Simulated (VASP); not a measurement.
# VMo (Cmmm) in VASP: a series of runs

Runs on VMo. Level: r2SCAN. Tasks: single point.

Everything below comes from runs of VASP 6.6.1. Logs are shortened: lines on timing, memory, paths and dates and some standing lists are left out, and cuts for length are marked.

## (1) The cell of the first run

Symmetry: Cmmm, No. 65, orthorhombic system. The conventional cell has a = 3.145 Å, b = 4.550 Å, c = 4.325 Å, α = 90.00°, β = 90.00°, γ = 90.00°. V (site symmetry mmm) has 8 Mo at 2.67 to 3.14 Å and 6 V at 2.77 to 3.14 Å within 3.5 Å. Within 3.5 Å of Mo (site symmetry mmm) lie 8 V at 2.67 to 3.14 Å and 6 Mo at 2.77 to 3.14 Å.

## (2) Single point, r2SCAN, collinear spin, ferromagnetic start

POSCAR

```
VMo
1.0
    1.5723419611     -2.2747561255      0.0000000000
    1.5723419611      2.2747561255      0.0000000000
    0.0000000000      0.0000000000      4.3254730725
V Mo
1 1
Direct
    0.5000000000      0.5000000000      0.5000000000
    0.0000000000      0.0000000000      0.0000000000
```

INCAR.step1

```
ALGO = Normal
EDIFF = 1E-4
ENCUT = 520
GGA = PE
ISMEAR = -1
ISPIN = 2
LASPH = T
LCHARG = F
LMAXMIX = 4
LREAL = F
LWAVE = T
MAGMOM = 1.5 0
NBANDS = 24
NELM = 150
PREC = Accurate
SIGMA = 0.05
```

INCAR.step2

```
ALGO = Normal
EDIFF = 1E-6
ENCUT = 520
ISIF = 2
ISMEAR = -1
ISPIN = 2
ISTART = 1
LASPH = T
LCHARG = F
LMAXMIX = 4
LMIXTAU = T
LORBIT = 11
LREAL = F
LWAVE = F
MAGMOM = 1.5 0
METAGGA = R2SCAN
NBANDS = 24
NELM = 150
PREC = Accurate
SIGMA = 0.05
```

KPOINTS

```
k-points
0
Gamma
  11 11 7
```

Potentials or basis: VASP PAW PBE potentials, release 64 (V_sv, Mo_sv).

Started as:

```sh
> cat potpaw_PBE.64/V_sv/POTCAR potpaw_PBE.64/Mo_sv/POTCAR > POTCAR
> cp INCAR.step1 INCAR
> mpirun -np 1 vasp_std > vasp.out
> cp INCAR.step2 INCAR
> mpirun -np 1 vasp_std > vasp.out
```

OUTCAR:

```text
EDIFF = 1E-6
   ENCUT = 520
   ISIF = 2
   ISMEAR = -1
   ISPIN = 2
   ISTART = 1
   LASPH = T
   LORBIT = 11
   LREAL = F
   METAGGA = R2SCAN
   NELM = 150
   PREC = Accurate

 ion  position               nearest neighbor table
   1  0.500  0.500  0.500-   2 2.67   2 2.67   2 2.67   2 2.67   2 3.14   2 3.14   2 3.14   2 3.14

   2  0.000  0.000  0.000-   1 2.67   1 2.67   1 2.67   1 2.67   1 3.14   1 3.14   1 3.14   1 3.14

  LATTYP: Found a base centered orthorhombic cell.
 ALAT       =     3.1446839222
 B/A-ratio  =     1.4467311703
 C/A-ratio  =     1.3754873874

  Lattice vectors:

 A1 = (   1.5723419611,  -2.2747561255,   0.0000000000)
 A2 = (   1.5723419611,   2.2747561255,   0.0000000000)
 A3 = (   0.0000000000,   0.0000000000,   4.3254730725)

Analysis of symmetry for initial positions (statically):
=====================================================================
 Subroutine PRICEL returns:
 Original cell was already a primitive cell.

 Routine SETGRP: Setting up the symmetry group for a
 base centered orthorhombic supercell.

 Subroutine GETGRP returns: Found  8 space group operations
 (whereof  8 operations were pure point group operations)
 out of a pool of  8 trial point group operations.

The static configuration has the point symmetry D_2h.

Analysis of symmetry for dynamics (positions and initial velocities):
=====================================================================
 Subroutine PRICEL returns:
 Original cell was already a primitive cell.

 Routine SETGRP: Setting up the symmetry group for a
 base centered orthorhombic supercell.

 Subroutine GETGRP returns: Found  8 space group operations
 (whereof  8 operations were pure point group operations)
 out of a pool of  8 trial point group operations.

The dynamic configuration has the point symmetry D_2h.

Analysis of structural, dynamic, and magnetic symmetry:
=====================================================================
 Subroutine PRICEL returns:
 Original cell was already a primitive cell.

 Routine SETGRP: Setting up the symmetry group for a
 base centered orthorhombic supercell.

 Subroutine GETGRP returns: Found  8 space group operations
 (whereof  8 operations were pure point group operations)
 out of a pool of  8 trial point group operations.

The overall configuration has the point symmetry D_2h.

 Subroutine INISYM returns: Found  8 space group operations
 (whereof  8 operations are pure point group operations),
 and found     1 'primitive' translations

----------------------------------------------------------------------------------------

                                     Primitive cell

  volume of cell :      30.9418

  direct lattice vectors                    reciprocal lattice vectors
     1.572341961 -2.274756126  0.000000000     0.317996983 -0.219803782  0.000000000
     1.572341961  2.274756126  0.000000000     0.317996983  0.219803782  0.000000000
     0.000000000  0.000000000  4.325473073     0.000000000  0.000000000  0.231188585

  length of vectors
     2.765280216  2.765280216  4.325473073     0.386569249  0.386569249  0.231188585

  position of ions in fractional coordinates (direct lattice)
     0.500000000  0.500000000  0.500000000
     0.000000000  0.000000000  0.000000000

  ion indices of the primitive-cell ions
   primitive index   ion index
                 1           1
                 2           2

----------------------------------------------------------------------------------------

 KPOINTS: k-points

Automatic generation of k-mesh.
 Grid dimensions read from file:
 generate k-points for:   11   11    7

 Generating k-lattice:

  Cartesian coordinates                     Fractional coordinates (reciprocal lattice)
     0.028908817 -0.019982162  0.000000000     0.090909091  0.000000000  0.000000000
     0.028908817  0.019982162  0.000000000     0.000000000  0.090909091  0.000000000
     0.000000000  0.000000000  0.033026941     0.000000000  0.000000000  0.142857143

  Length of vectors
     0.035142659  0.035142659  0.033026941

  Shift w.r.t. Gamma in fractional coordinates (k-lattice)
     0.000000000  0.000000000  0.000000000

 Subroutine IBZKPT returns following result:
 ===========================================

 Found    144 irreducible k-points:

 Following reciprocal coordinates:
            Coordinates               Weight
  0.000000  0.000000  0.000000      1.000000
  0.090909  0.000000  0.000000      4.000000
  0.181818 -0.000000  0.000000      4.000000
  0.272727 -0.000000  0.000000      4.000000
  0.363636 -0.000000  0.000000      4.000000
  0.454545 -0.000000  0.000000      4.000000
[... 16 lines left out ...]
 -0.272727  0.181818  0.000000      4.000000
 -0.181818  0.181818  0.000000      2.000000
 [... further k-points ...]
   k-points           NKPTS =    144   k-points in BZ     NKDIM =    144   number of bands    NBANDS=     24
   number of dos      NEDOS =    301   number of ions     NIONS =      2
   total plane-waves  NPLWV =  18432
   dimension x,y,z NGX =    24 NGY =   24 NGZ =   32
   dimension x,y,z NGXF=    48 NGYF=   48 NGZF=   64
   ions per type =               1   1
   NGX,Y,Z   is equivalent  to a cutoff of  14.43, 14.43, 12.30 a.u.
   NGXF,Y,Z  is equivalent  to a cutoff of  28.86, 28.86, 24.60 a.u.
 SYSTEM =  unknown system
   PREC   = accura    normal or accurate (medium, high low for compatibility)
   ISTART =      1    job   : 0-new  1-cont  2-samecut
   ICHARG =      0    charge: 1-file 2-atom 10-const
   ISPIN  =      2    spin polarized calculation?
   LNONCOLLINEAR =      F non collinear calculations
   LSORBIT =      F    spin-orbit coupling
   LASPH  =      T    aspherical Exc in radial PAW
   ENCUT  =  520.0 eV  38.22 Ry    6.18 a.u.   5.14  5.14  8.04*2*pi/ulx,y,z
   NELM   =    150;   NELMIN=  2; NELMDL=  0     # of ELM steps
   EDIFF  = 0.1E-05   stopping-criterion for ELM
   LREAL  =      F    real-space projection
   EDIFFG = 0.1E-04   stopping-criterion for IOM
   NSW    =      0    number of steps for IOM
   IBRION =     -1    ionic relax: 0-MD 1-quasi-New 2-CG
   NFREE  =      0    steps in history (QN), initial steepest desc. (CG)
   ISIF   =      2    stress and relaxation
   ISYM   =      2    0-nonsym 1-usesym 2-fastsym
   POTIM  = 0.5000    time-step for ionic-motion
   TEBEG  =    0.0;   TEEND  =   0.0 temperature during run
   PSTRESS=    0.0 pullay stress
   NELECT =      27.0000    total number of electrons
   NUPDOWN=      -1.0000    fix difference up-down
   EMIN   =  10.00;   EMAX   =-10.00  energy-range for DOS
   EFERMI =   0.00;   METHOD = LEGACY
   ISMEAR =    -1;   SIGMA  =   0.05  broadening in eV -4-tet -1-fermi 0-gaus
   EFERMI_NEDOS =   21; number of points for ismear=-14 and -15
   IALGO  =     38    algorithm
   IMIX   =      4    mixing-type and parameters
     AMIX     =   0.40;   BMIX     =  1.00
     AMIX_MAG =   1.60;   BMIX_MAG =  1.00
  volume/ion in A,a.u.               =      15.47       104.40
  Fermi-wavevector in a.u.,A,eV,Ry     =   1.564399  2.956286 33.298151  2.447345
  Thomas-Fermi vector in A             =   2.667029
   LORBIT       =     11    0 simple, 1 ext, 2 COOP (PROOUT), +10 PAW based schemes
   METAGGA = R2SCAN    functional components
   LHFCALC =     F    Hartree Fock is set to
   AEXX    =    0.0000 exact exchange contribution
   IVDW    =     0    specifies the selected vdW correction
   LEPSILON=     F    determine dielectric tensor
   LRPA    =     F    only Hartree local field effects (RPA)
 spin polarized calculation
  energy-cutoff  :      520.00
  volume of cell :       30.94
 maximum number of plane-waves:       851
 NGX is ok and might be reduce to    24
   NGX = 11   NGY = 11   NGZ = 17

 number of electron      26.9999993 magnetization       0.0002729

 Free energy of the ion-electron system (eV)
  ---------------------------------------------------
  ext. energy  EPLUGINS =         0.00000000
  ---------------------------------------------------
  free energy    TOTEN  =       -40.33587664 eV

  energy without entropy =      -40.32234612  energy(sigma->0) =      -40.32911138

 E-fermi :  10.1188     XC(G=0): -13.9853

 val. band max:       10.1140968528   @ k =   0.0909   0.0000   0.2857
 cond. band min:      10.1390726020   @ k =  -0.1818   0.0909   0.4286
 fundamental gap:      0.0249757492
 Fermi energy:        10.1187878771

 spin component 1

 k-point     1 :       0.0000    0.0000    0.0000
  band No.  band energies     occupation
      1     -56.4051      1.00000
      2     -52.3203      1.00000
      3     -29.1847      1.00000
      4     -28.9557      1.00000
      5     -28.8296      1.00000
      6     -25.5818      1.00000
[... 16 lines left out ...]
     23      27.8874      0.00000
     24      28.0323      0.00000
[... 598 lines left out ...]
      2     -52.2591      1.00000
      3     -29.1505      1.00000
      4     -29.0076      1.00000
      5     -28.9634      1.00000
      6     -25.5349      1.00000
[... 16 lines left out ...]
     23      25.9227      0.00000
     24      27.1943      0.00000

 [... further k-points ...]

 spin component 2

 k-point     1 :       0.0000    0.0000    0.0000
  band No.  band energies     occupation
      1     -56.4047      1.00000
      2     -52.3204      1.00000
      3     -29.1844      1.00000
      4     -28.9553      1.00000
      5     -28.8292      1.00000
      6     -25.5819      1.00000
[... 16 lines left out ...]
     23      27.8874      0.00000
     24      28.0324      0.00000
[... 598 lines left out ...]
      2     -52.2592      1.00000
      3     -29.1502      1.00000
      4     -29.0071      1.00000
      5     -28.9630      1.00000
      6     -25.5350      1.00000
[... 16 lines left out ...]
     23      25.9227      0.00000
     24      27.1944      0.00000

 [... further k-points ...]
[... 5 lines left out ...]
  --------------------------------------------------------------------------------------
  -------------------------------------------------------------------------------------
  Total       -2.7723314     -2.6328706     -2.6983325      0.0000000      0.0000000      0.0000000
  in kB     -143.5523378   -136.3310046   -139.7206472      0.0000000      0.0000000      0.0000000
  external PRESSURE =    -139.8679965 kB  Pullay stress =       0.0000000 kB

 VOLUME and BASIS-vectors are now :
 -----------------------------------------------------------------------------
  energy-cutoff  :      520.00
  volume of cell :       30.94
      direct lattice vectors                 reciprocal lattice vectors
     1.572341961 -2.274756126  0.000000000     0.317996983 -0.219803782  0.000000000
     1.572341961  2.274756126  0.000000000     0.317996983  0.219803782  0.000000000
     0.000000000  0.000000000  4.325473073     0.000000000  0.000000000  0.231188585

 POSITION                                       TOTAL-FORCE (eV/Angst)
 -----------------------------------------------------------------------------------
      1.57234      0.00000      2.16274        -0.000000      0.000000      0.000000
      0.00000      0.00000      0.00000         0.000000      0.000000      0.000000
 -----------------------------------------------------------------------------------
    total drift:                                0.000000      0.000000     -0.000000

  FREE ENERGIE OF THE ION-ELECTRON SYSTEM (eV)
  ---------------------------------------------------
  free  energy   TOTEN  =       -40.3358766446 eV

  energy  without entropy=      -40.3223461154  energy(sigma->0) =      -40.32911138

 total charge

# of ion       s       p       d       tot
------------------------------------------
    1        2.302   6.214   2.957  11.473
    2        2.373   6.177   3.877  12.427
--------------------------------------------------
tot          4.675  12.391   6.834  23.901

 magnetization (x)

# of ion       s       p       d       tot
------------------------------------------
    1        0.000   0.000   0.000   0.000
    2       -0.000   0.000  -0.000  -0.000
--------------------------------------------------
tot          0.000   0.000   0.000   0.000
```

Wall time 19 min (1 thread of Intel Xeon 8259CL, shared host); peak memory 0.29 GiB.

What came out:

- Free energy: -40.3359 eV
- Pressure: -14.0 GPa
- Net moment: 0.00 μB per cell
- Valence electrons inside the program's atomic spheres: V 11.47; Mo 12.43

Levels at points of the mesh, in eV from the Fermi level:
Spin up:
| k point | band 11 | band 12 | band 13 | band 14 | band 15 | band 16 | band 17 | band 18 |
| --- | --- | --- | --- | --- | --- | --- | --- | --- |
| (0.00, 0.00, 0.00) | -2.13 | -0.51 | -0.18 | 0.31 | 2.03 | 2.09 | 2.22 | 2.50 |
Spin down:
```csv
k point,band 12,band 13,band 14,band 15,band 16,band 17
"(0.00, 0.00, 0.00)",-0.51,-0.18,0.31,2.03,2.09,2.23
```

Caveat: the cell stands under tension; the moments typed at the start vanished in this run; the PAW data sets were made with another functional, which shifts forces and pressure a little.

## (3) Single point, r2SCAN, collinear spin, ferromagnetic start

This run uses another cell than the first one, of 13.74 Å³/atom.

POSCAR

```
VMo
1.0
    1.5112174061     -2.1863253266      0.0000000000
    1.5112174061      2.1863253266      0.0000000000
    0.0000000000      0.0000000000      4.1573209637
V Mo
1 1
Direct
    0.5000000000      0.5000000000      0.5000000000
    0.0000000000      0.0000000000      0.0000000000
```

INCAR.step1

```
SYSTEM = VMo
PREC     = Accurate       ! precision mode
ENCUT    = 520            ! plane-wave cutoff, eV
ISMEAR   = -1             ! smearing method
SIGMA    = 0.05           ! smearing width, eV
LREAL    = .False.        ! projectors in reciprocal space
LASPH    = .True.         ! aspherical terms in the spheres
NELM     = 150            ! most SCF steps
ISPIN    = 2              ! spin polarisation
MAGMOM   = 1.5 0          ! initial moments
LMAXMIX  = 4              ! l up to which the mixer works
NBANDS   = 24             ! bands
GGA      = PE             ! functional
ALGO     = Normal         ! electronic algorithm
EDIFF    = 1E-4           ! SCF threshold, eV
LWAVE    = .True.         ! write WAVECAR
LCHARG   = .False.        ! write CHGCAR
```

INCAR.step2

```
SYSTEM = VMo
PREC     = Accurate       ! precision mode
ENCUT    = 520            ! plane-wave cutoff, eV
EDIFF    = 1E-7           ! SCF threshold, eV
ISMEAR   = -1             ! smearing method
SIGMA    = 0.05           ! smearing width, eV
LREAL    = .False.        ! projectors in reciprocal space
LASPH    = .True.         ! aspherical terms in the spheres
NELM     = 150            ! most SCF steps
ALGO     = Normal         ! electronic algorithm
ISIF     = 2              ! what is computed and relaxed
LWAVE    = .False.        ! write WAVECAR
LCHARG   = .False.        ! write CHGCAR
ISPIN    = 2              ! spin polarisation
MAGMOM   = 1.5 0          ! initial moments
LORBIT   = 11             ! projections on sites
LMAXMIX  = 4              ! l up to which the mixer works
METAGGA  = R2SCAN         ! meta-GGA
LMIXTAU  = .True.       
NBANDS   = 24             ! bands
ISTART   = 1
```

KPOINTS

```
regular mesh
0
Gamma
  11 11 7
  0 0 0
```

Potentials or basis: VASP PAW PBE potentials, release 64 (V_sv, Mo_sv).

Started as:

```sh
> cat potpaw_PBE.64/V_sv/POTCAR potpaw_PBE.64/Mo_sv/POTCAR > POTCAR
> cp INCAR.step1 INCAR
> mpirun -np 1 vasp_std > vasp.out
> cp INCAR.step2 INCAR
> mpirun -np 1 vasp_std > vasp.out
```

Wall time 14 min (1 thread of Intel Xeon 8259CL, shared host); peak memory 0.27 GiB.

The run converged. Its results:

- Free energy: -40.3741 eV
- Pressure: 13.1 GPa
- Net moment: 0.00 μB per cell
- Valence electrons inside the program's atomic spheres: V 11.69; Mo 12.70

Stress tensor (GPa, compression positive):
```
13.30  0.00  0.00
 0.00 12.53  0.00
 0.00  0.00 13.34
```

Levels at points of the mesh, in eV from the Fermi level:
Spin up:
```
           k point  band 12  band 13  band 14  band 15  band 16  band 17
(0.00, 0.00, 0.00)    -0.65    -0.29     0.28     2.37     2.47     2.53
```
Spin down:
```
           k point  band 12  band 13  band 14  band 15  band 16  band 17
(0.00, 0.00, 0.00)    -0.65    -0.29     0.28     2.37     2.47     2.53
```

Caveat: the cell stands under pressure; the moments typed at the start vanished in this run; the PAW data sets were made with another functional, which shifts forces and pressure a little.

## (4) Single point, r2SCAN, collinear spin, ferromagnetic start

This run uses another cell than the first one, of 14.17 Å³/atom.

POSCAR

```
VMo
1.0
    1.5269603871     -2.2091011878      0.0000000000
    1.5269603871      2.2091011878      0.0000000000
    0.0000000000      0.0000000000      4.2006295072
V Mo
1 1
Direct
    0.5000000000      0.5000000000      0.5000000000
    0.0000000000      0.0000000000      0.0000000000
```

INCAR.step1

```
ALGO = Normal ; EDIFF = 1E-4
ENCUT = 520 ; GGA = PE
ISMEAR = -1 ; ISPIN = 2
LASPH = T ; LCHARG = F
LMAXMIX = 4 ; LREAL = F
LWAVE = T ; MAGMOM = 1.5 0
NBANDS = 24 ; NELM = 150
PREC = Accurate ; SIGMA = 0.05
```

INCAR.step2

```
ALGO = Normal ; EDIFF = 1E-7
ENCUT = 520 ; ISIF = 2
ISMEAR = -1 ; ISPIN = 2
ISTART = 1 ; LASPH = T
LCHARG = F ; LMAXMIX = 4
LMIXTAU = T ; LORBIT = 11
LREAL = F ; LWAVE = F
MAGMOM = 1.5 0 ; METAGGA = R2SCAN
NBANDS = 24 ; NELM = 150
PREC = Accurate ; SIGMA = 0.05
```

KPOINTS

```
k-points
0
Gamma
  11 11 7
```

Started as:

```sh
> cat potpaw_PBE.64/V_sv/POTCAR potpaw_PBE.64/Mo_sv/POTCAR > POTCAR
> cp INCAR.step1 INCAR
> mpirun -np 1 vasp_std > vasp.out
> cp INCAR.step2 INCAR
> mpirun -np 1 vasp_std > vasp.out
```

It took 15 min on 1 thread of Intel Xeon 8259CL, shared host; peak memory 0.27 GiB.

It converged, with:

```
Free energy                                           : -40.4219 eV
Pressure                                              : 4.7 GPa
Net moment                                            : 0.00 μB per cell
Valence electrons inside the program's atomic spheres : V 11.63; Mo 12.62
```

Stress tensor (GPa, compression positive):
```
4.69 0.00 0.00
0.00 4.47 0.00
0.00 0.00 4.93
```

Levels at points of the mesh, in eV from the Fermi level:
Spin up:
| k point | band 10 | band 11 | band 12 | band 13 | band 14 | band 15 | band 16 | band 17 | band 18 | band 19 |
| --- | --- | --- | --- | --- | --- | --- | --- | --- | --- | --- |
| (0.00, 0.00, 0.00) | -4.59 | -2.45 | -0.61 | -0.26 | 0.29 | 2.30 | 2.39 | 2.41 | 2.71 | 3.12 |
Spin down:
```csv
k point,band 10,band 11,band 12,band 13,band 14,band 15,band 16,band 17,band 18,band 19
"(0.00, 0.00, 0.00)",-4.59,-2.45,-0.61,-0.26,0.29,2.30,2.39,2.41,2.71,3.12
```

Caveat: the cell stands under pressure; the moments typed at the start vanished in this run; the PAW data sets were made with another functional, which shifts forces and pressure a little.

## (5) Overview

```tsv
cell	gap on the mesh (eV)	pressure (GPa)	moment (μB)
a = 2.765, b = 2.765, c = 4.325 Å, angles 90.0, 90.0, 110.7°, 2 atoms	none	-14.0	0.00
a = 2.658, b = 2.658, c = 4.157 Å, angles 90.0, 90.0, 110.7°, 2 atoms	none	13.1	0.00
a = 2.685, b = 2.685, c = 4.201 Å, angles 90.0, 90.0, 110.7°, 2 atoms	none	4.7	0.00
```

Alike in all rows: task single point; level r2SCAN; potentials or basis VASP PAW PBE potentials, release 64 (V_sv, Mo_sv); spin collinear, ferromagnetic start; k mesh 11 × 11 × 7; cutoff (eV) 520; smearing fermi-dirac 0.05 eV.

Caveats: the moments typed at the start vanished in this run; the PAW data sets were made with another functional, which shifts forces and pressure a little; the cell stands under pressure (at least some runs); the cell stands under tension (at least some runs).

Absolute energies hang on the potentials; compare differences alone.

The gap in the log of VASP goes by the Fermi energy; the results here count the filled bands.